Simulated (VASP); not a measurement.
# LuP (Fm-3m) in VASP: further runs

Runs on LuP. Level: PBEsol. Tasks: single point.

Program: VASP 6.6.1. These are calculated values, not measurements. Logs are shortened: lines on timing, memory, paths and dates and some standing lists are left out, and cuts for length are marked.

## 1. The cell of the first run

The structure is cubic, space group Fm-3m (No. 225). The conventional cell has a = 5.223 Å, b = 5.223 Å, c = 5.223 Å, α = 90.00°, β = 90.00°, γ = 90.00°. Within 3.4 Å of Lu (site symmetry m-3m) lie 6 P at 2.61 Å. P (site symmetry m-3m) has 6 Lu at 2.61 Å within 3.4 Å.

## 2. Single point, PBEsol

INCAR reads:

```
SYSTEM = LuP
PREC = Accurate ; ENCUT = 520
EDIFF = 1E-7 ; ISMEAR = -1
SIGMA = 0.05 ; LREAL = .False.
LASPH = .True. ; NELM = 60
ALGO = Normal ; ISIF = 2
LWAVE = .False. ; LCHARG = .False.
GGA = PS ; NBANDS = 22
```

KPOINTS reads:

```
regular mesh
0
Gamma
  16 16 16
  0 0 0
```

POSCAR reads:

```
LuP
1.0
    0.0000000000      2.6115621456      2.6115621456
    2.6115621456      0.0000000000      2.6115621456
    2.6115621456      2.6115621456      0.0000000000
Lu P
1 1
Direct
    0.0000000000      0.0000000000      0.0000000000
    0.5000000000      0.5000000000      0.5000000000
```

Potentials or basis: VASP PAW PBE potentials, release 64 (Lu, P).

Launch:

```console
$ cat potpaw_PBE.64/Lu/POTCAR potpaw_PBE.64/P/POTCAR > POTCAR
$ mpirun -np 1 vasp_std > vasp.out
```

OUTCAR:

```text
SYSTEM = LuP
   PREC = Accurate
   ENCUT = 520
   EDIFF = 1E-7
   ISMEAR = -1
   LREAL = .False.
   LASPH = .True.
   NELM = 60
   ISIF = 2
   GGA = PS

 ion  position               nearest neighbor table
   1  0.000  0.000  0.000-   2 2.61   2 2.61   2 2.61   2 2.61   2 2.61   2 2.61
   2  0.500  0.500  0.500-   1 2.61   1 2.61   1 2.61   1 2.61   1 2.61   1 2.61

  LATTYP: Found a face centered cubic cell.
 ALAT       =     5.2231242912

  Lattice vectors:

 A1 = (   0.0000000000,   2.6115621456,   2.6115621456)
 A2 = (   2.6115621456,   0.0000000000,   2.6115621456)
 A3 = (   2.6115621456,   2.6115621456,   0.0000000000)

Analysis of symmetry for initial positions (statically):
=====================================================================
 Subroutine PRICEL returns:
 Original cell was already a primitive cell.

 Routine SETGRP: Setting up the symmetry group for a
 face centered cubic supercell.

 Subroutine GETGRP returns: Found 48 space group operations
 (whereof 48 operations were pure point group operations)
 out of a pool of 48 trial point group operations.

The static configuration has the point symmetry O_h .

Analysis of symmetry for dynamics (positions and initial velocities):
=====================================================================
 Subroutine PRICEL returns:
 Original cell was already a primitive cell.

 Routine SETGRP: Setting up the symmetry group for a
 face centered cubic supercell.

 Subroutine GETGRP returns: Found 48 space group operations
 (whereof 48 operations were pure point group operations)
 out of a pool of 48 trial point group operations.

The dynamic configuration has the point symmetry O_h .

 Subroutine INISYM returns: Found 48 space group operations
 (whereof 48 operations are pure point group operations),
 and found     1 'primitive' translations

----------------------------------------------------------------------------------------

                                     Primitive cell

  volume of cell :      35.6230

  direct lattice vectors                    reciprocal lattice vectors
     0.000000000  2.611562146  2.611562146    -0.191456290  0.191456290  0.191456290
     2.611562146  0.000000000  2.611562146     0.191456290 -0.191456290  0.191456290
     2.611562146  2.611562146  0.000000000     0.191456290  0.191456290 -0.191456290

  length of vectors
     3.693306605  3.693306605  3.693306605     0.331612022  0.331612022  0.331612022

  position of ions in fractional coordinates (direct lattice)
     0.000000000  0.000000000  0.000000000
     0.500000000  0.500000000  0.500000000

  ion indices of the primitive-cell ions
   primitive index   ion index
                 1           1
                 2           2

----------------------------------------------------------------------------------------

 KPOINTS: regular mesh

Automatic generation of k-mesh.
 Grid dimensions read from file:
 generate k-points for:   16   16   16

 Generating k-lattice:

  Cartesian coordinates                     Fractional coordinates (reciprocal lattice)
    -0.011966018  0.011966018  0.011966018     0.062500000  0.000000000  0.000000000
     0.011966018 -0.011966018  0.011966018     0.000000000  0.062500000  0.000000000
     0.011966018  0.011966018 -0.011966018     0.000000000  0.000000000  0.062500000

  Length of vectors
     0.020725751  0.020725751  0.020725751

  Shift w.r.t. Gamma in fractional coordinates (k-lattice)
     0.000000000  0.000000000  0.000000000

 Subroutine IBZKPT returns following result:
 ===========================================

 Found    145 irreducible k-points:

 Following reciprocal coordinates:
            Coordinates               Weight
  0.000000  0.000000  0.000000      1.000000
  0.062500  0.000000  0.000000      8.000000
  0.125000  0.000000  0.000000      8.000000
  0.187500  0.000000  0.000000      8.000000
  0.250000  0.000000  0.000000      8.000000
  0.312500  0.000000  0.000000      8.000000
[... 16 lines left out ...]
 -0.125000  0.062500  0.000000     24.000000
 -0.062500  0.062500  0.000000     12.000000
 [... further k-points ...]
   k-points           NKPTS =    145   k-points in BZ     NKDIM =    145   number of bands    NBANDS=     22
   number of dos      NEDOS =    301   number of ions     NIONS =      2
   total plane-waves  NPLWV =  21952
   dimension x,y,z NGX =    28 NGY =   28 NGZ =   28
   dimension x,y,z NGXF=    56 NGYF=   56 NGZF=   56
   ions per type =               1   1
   NGX,Y,Z   is equivalent  to a cutoff of  12.60, 12.60, 12.60 a.u.
   NGXF,Y,Z  is equivalent  to a cutoff of  25.21, 25.21, 25.21 a.u.
 SYSTEM =  LuP
   PREC   = accura    normal or accurate (medium, high low for compatibility)
   ISTART =      0    job   : 0-new  1-cont  2-samecut
   ICHARG =      2    charge: 1-file 2-atom 10-const
   ISPIN  =      1    spin polarized calculation?
   LNONCOLLINEAR =      F non collinear calculations
   LSORBIT =      F    spin-orbit coupling
   LASPH  =      T    aspherical Exc in radial PAW
   ENCUT  =  520.0 eV  38.22 Ry    6.18 a.u.   6.87  6.87  6.87*2*pi/ulx,y,z
   NELM   =     60;   NELMIN=  2; NELMDL= -5     # of ELM steps
   EDIFF  = 0.1E-06   stopping-criterion for ELM
   LREAL  =      F    real-space projection
   EDIFFG = 0.1E-05   stopping-criterion for IOM
   NSW    =      0    number of steps for IOM
   IBRION =     -1    ionic relax: 0-MD 1-quasi-New 2-CG
   NFREE  =      0    steps in history (QN), initial steepest desc. (CG)
   ISIF   =      2    stress and relaxation
   ISYM   =      2    0-nonsym 1-usesym 2-fastsym
   POTIM  = 0.5000    time-step for ionic-motion
   TEBEG  =    0.0;   TEEND  =   0.0 temperature during run
   PSTRESS=    0.0 pullay stress
   NELECT =      30.0000    total number of electrons
   NUPDOWN=      -1.0000    fix difference up-down
   EMIN   =  10.00;   EMAX   =-10.00  energy-range for DOS
   EFERMI =   0.00;   METHOD = LEGACY
   ISMEAR =    -1;   SIGMA  =   0.05  broadening in eV -4-tet -1-fermi 0-gaus
   EFERMI_NEDOS =   21; number of points for ismear=-14 and -15
   IALGO  =     38    algorithm
   IMIX   =      4    mixing-type and parameters
     AMIX     =   0.40;   BMIX     =  1.00
     AMIX_MAG =   1.60;   BMIX_MAG =  1.00
  volume/ion in A,a.u.               =      17.81       120.20
  Fermi-wavevector in a.u.,A,eV,Ry     =   1.545984  2.921485 32.518813  2.390065
  Thomas-Fermi vector in A             =   2.651285
   LORBIT       =      0    0 simple, 1 ext, 2 COOP (PROOUT), +10 PAW based schemes
   GGA     = PS    functional components
   LHFCALC =     F    Hartree Fock is set to
   AEXX    =    0.0000 exact exchange contribution
   IVDW    =     0    specifies the selected vdW correction
   LEPSILON=     F    determine dielectric tensor
   LRPA    =     F    only Hartree local field effects (RPA)
 non-spin polarized calculation
  energy-cutoff  :      520.00
  volume of cell :       35.62
 maximum number of plane-waves:       982
   NGX = 13   NGY = 13   NGZ = 13

 number of electron      29.9999996 magnetization

 Free energy of the ion-electron system (eV)
  ---------------------------------------------------
  ext. energy  EPLUGINS =         0.00000000
  ---------------------------------------------------
  free energy    TOTEN  =       -13.69252791 eV

  energy without entropy =      -13.69041473  energy(sigma->0) =      -13.69147132

 E-fermi :   5.1362     XC(G=0): -11.9521

 val. band max:        5.0969279797   @ k =   0.1250   0.0625   0.0000
 cond. band min:       5.1494537827   @ k =  -0.0625   0.0625   0.0000
 fundamental gap:      0.0525258030
 Fermi energy:         5.1361523688

 k-point     1 :       0.0000    0.0000    0.0000
  band No.  band energies     occupation
      1     -49.9604      2.00000
      2     -20.6058      2.00000
      3     -20.6058      2.00000
      4     -20.6058      2.00000
      5      -6.6681      2.00000
      6       0.9749      2.00000
[... 14 lines left out ...]
     21      11.1958      0.00000
     22      14.2352      0.00000

 k-point     2 :       0.0625    0.0000    0.0000
  band No.  band energies     occupation
      1     -49.9599      2.00000
      2     -20.6209      2.00000
      3     -20.6073      2.00000
      4     -20.6073      2.00000
      5      -6.5945      2.00000
      6       0.9697      2.00000
[... 14 lines left out ...]
     21      11.4748      0.00000
     22      14.4623      0.00000

 k-point     3 :       0.1250    0.0000    0.0000
  band No.  band energies     occupation
      1     -49.9584      2.00000
      2     -20.6634      2.00000
      3     -20.6114      2.00000
      4     -20.6114      2.00000
      5      -6.3786      2.00000
      6       0.9528      2.00000
[... 14 lines left out ...]
     21      12.1963      0.00000
     22      15.1026      0.00000

 k-point     4 :       0.1875    0.0000    0.0000
  band No.  band energies     occupation
      1     -49.9561      2.00000
      2     -20.7260      2.00000
      3     -20.6177      2.00000
      4     -20.6177      2.00000
      5      -6.0350      2.00000
      6       0.9190      2.00000
[... 14 lines left out ...]
     21      13.0940      0.00000
     22      15.9607      0.00000

 k-point     5 :       0.2500    0.0000    0.0000
  band No.  band energies     occupation
      1     -49.9535      2.00000
      2     -20.7985      2.00000
      3     -20.6250      2.00000
      4     -20.6250      2.00000
      5      -5.5874      2.00000
      6       0.8476      2.00000
[... 14 lines left out ...]
     21      13.7171      0.00000
     22      16.3454      0.00000

 k-point     6 :       0.3125    0.0000    0.0000
  band No.  band energies     occupation
      1     -49.9508      2.00000
      2     -20.8695      2.00000
      3     -20.6323      2.00000
      4     -20.6323      2.00000
      5      -5.0711      2.00000
      6       0.6545      2.00000
[... 14 lines left out ...]
     21      13.3337      0.00000
     22      16.7210      0.00000

 k-point     7 :       0.3750    0.0000    0.0000
  band No.  band energies     occupation
      1     -49.9486      2.00000
      2     -20.9285      2.00000
      3     -20.6385      2.00000
      4     -20.6385      2.00000
      5      -4.5413      2.00000
      6       0.1967      2.00000
[... 324 lines left out ...]
      6       0.5374      2.00000
[... 14 lines left out ...]
     21      13.6099      0.00000
     22      16.1637      0.00000

 k-point    21 :      -0.2500    0.0625    0.0000
  band No.  band energies     occupation
      1     -49.9522      2.00000
      2     -20.8227      2.00000
      3     -20.6424      2.00000
      4     -20.6228      2.00000
      5      -5.3818      2.00000
      6       0.8012      2.00000
[... 14 lines left out ...]
     21      13.6883      0.00000
     22      16.5290      0.00000

 k-point    22 :      -0.1875    0.0625    0.0000
  band No.  band energies     occupation
      1     -49.9549      2.00000
      2     -20.7524      2.00000
      3     -20.6339      2.00000
      4     -20.6155      2.00000
      5      -5.8454      2.00000
      6       0.8978      2.00000
[... 14 lines left out ...]
     21      13.5493      0.00000
     22      16.3072      0.00000

 k-point    23 :      -0.1250    0.0625    0.0000
  band No.  band energies     occupation
      1     -49.9573      2.00000
      2     -20.6883      2.00000
      3     -20.6247      2.00000
      4     -20.6100      2.00000
      5      -6.2188      2.00000
      6       0.9405      2.00000
[... 14 lines left out ...]
     21      12.7311      0.00000
     22      15.5520      0.00000

 k-point    24 :      -0.0625    0.0625    0.0000
  band No.  band energies     occupation
      1     -49.9590      2.00000
      2     -20.6419      2.00000
      3     -20.6154      2.00000
      4     -20.6071      2.00000
      5      -6.4744      2.00000
      6       0.9616      2.00000
[... 14 lines left out ...]
     21      11.9220      0.00000
     22      14.8250      0.00000

 [... further k-points ...]

------------------------ aborting loop because EDIFF is reached ----------------------------------------

  FORCE on cell =-STRESS in cart. coord.  units (eV):
  Direction    XX          YY          ZZ          XY          YZ          ZX
  --------------------------------------------------------------------------------------
  -------------------------------------------------------------------------------------
  Total        3.4668116      3.4668116      3.4668116      0.0000000      0.0000000     -0.0000000
  in kB      155.9228399    155.9228399    155.9228399      0.0000000      0.0000000     -0.0000000
  external PRESSURE =     155.9228399 kB  Pullay stress =       0.0000000 kB

 VOLUME and BASIS-vectors are now :
 -----------------------------------------------------------------------------
  energy-cutoff  :      520.00
  volume of cell :       35.62
      direct lattice vectors                 reciprocal lattice vectors
     0.000000000  2.611562146  2.611562146    -0.191456290  0.191456290  0.191456290
     2.611562146  0.000000000  2.611562146     0.191456290 -0.191456290  0.191456290
     2.611562146  2.611562146  0.000000000     0.191456290  0.191456290 -0.191456290

 POSITION                                       TOTAL-FORCE (eV/Angst)
 -----------------------------------------------------------------------------------
      0.00000      0.00000      0.00000         0.000000      0.000000      0.000000
      2.61156      2.61156      2.61156         0.000000      0.000000     -0.000000
 -----------------------------------------------------------------------------------
    total drift:                               -0.000000     -0.000000      0.000000

  FREE ENERGIE OF THE ION-ELECTRON SYSTEM (eV)
  ---------------------------------------------------
  free  energy   TOTEN  =       -13.6925279076 eV

  energy  without entropy=      -13.6904147316  energy(sigma->0) =      -13.69147132
```

Run time: 63 s. Hardware: 1 thread of Intel Xeon Platinum 8559C (Emerald Rapids), shared host; peak memory 0.25 GiB.

What came out:

```
Free energy            : -13.6925 eV
Pressure               : 15.6 GPa
Band gap on the k mesh : zero (band 15 reaches 6.14 eV, above the bottom of band 16 at 4.60 eV)
```

Caveat: the PAW data sets were made with another functional, which shifts forces and pressure a little; spin-orbit coupling is left out, which moves the levels of the heavy elements.

## 3. Single point, PBEsol

This run uses another cell than the first one, of 18.47 Å³/atom, 1.037 times its volume.

INCAR reads:

```
SYSTEM = LuP
PREC = Accurate
ENCUT = 520
EDIFF = 1E-7
ISMEAR = -1
SIGMA = 0.05
LREAL = .FALSE.
LASPH = .TRUE.
NELM = 80
ALGO = Normal
ISIF = 2
LWAVE = .FALSE.
LCHARG = .TRUE.
GGA = PS
LELF = .TRUE.
LVHAR = .TRUE.
NBANDS = 22
```

KPOINTS reads:

```
regular mesh
0
G
  16 16 16
  0 0 0
```

POSCAR reads:

```
LuP
1.0
    0.0000000000      2.6432367316      2.6432367316
    2.6432367316      0.0000000000      2.6432367316
    2.6432367316      2.6432367316      0.0000000000
Lu P
1 1
Direct
    0.0000000000      0.0000000000      0.0000000000
    0.5000000000      0.5000000000      0.5000000000
```

Potentials or basis: VASP PAW PBE potentials, release 64 (Lu, P).

Launch:

```console
$ cat potpaw_PBE.64/Lu/POTCAR potpaw_PBE.64/P/POTCAR > POTCAR
$ mpirun -np 1 vasp_std > vasp.out
```

It took 64 s on 1 thread of Intel Xeon Platinum 8559C (Emerald Rapids), shared host; peak memory 0.25 GiB.

The run converged. Its results:

```yaml
Free_energy: -13.7997 eV
Pressure: 10.5 GPa
Band_gap_on_the_k_mesh: zero (band 15 reaches 5.79 eV, above the bottom of band 16 at 4.29 eV)
```

Levels at points of the mesh, in eV from the Fermi level:
```csv
k point,band 12,band 13,band 14,band 15,band 16,band 17,band 18,band 19
"(0.00, 0.00, 0.00)",-4.04,0.92,0.92,0.92,1.47,1.47,1.47,2.48
"(0.50, 0.00, 0.00)",-4.04,-4.02,-2.40,-2.40,4.36,5.24,5.24,5.40
"(0.50, 0.50, 0.00)",-4.05,-3.19,-1.03,-0.55,-0.55,3.97,4.00,6.41
```

Caveat: the PAW data sets were made with another functional, which shifts forces and pressure a little; spin-orbit coupling is left out, which moves the levels of the heavy elements.

(Continued in part 2 of 2.)
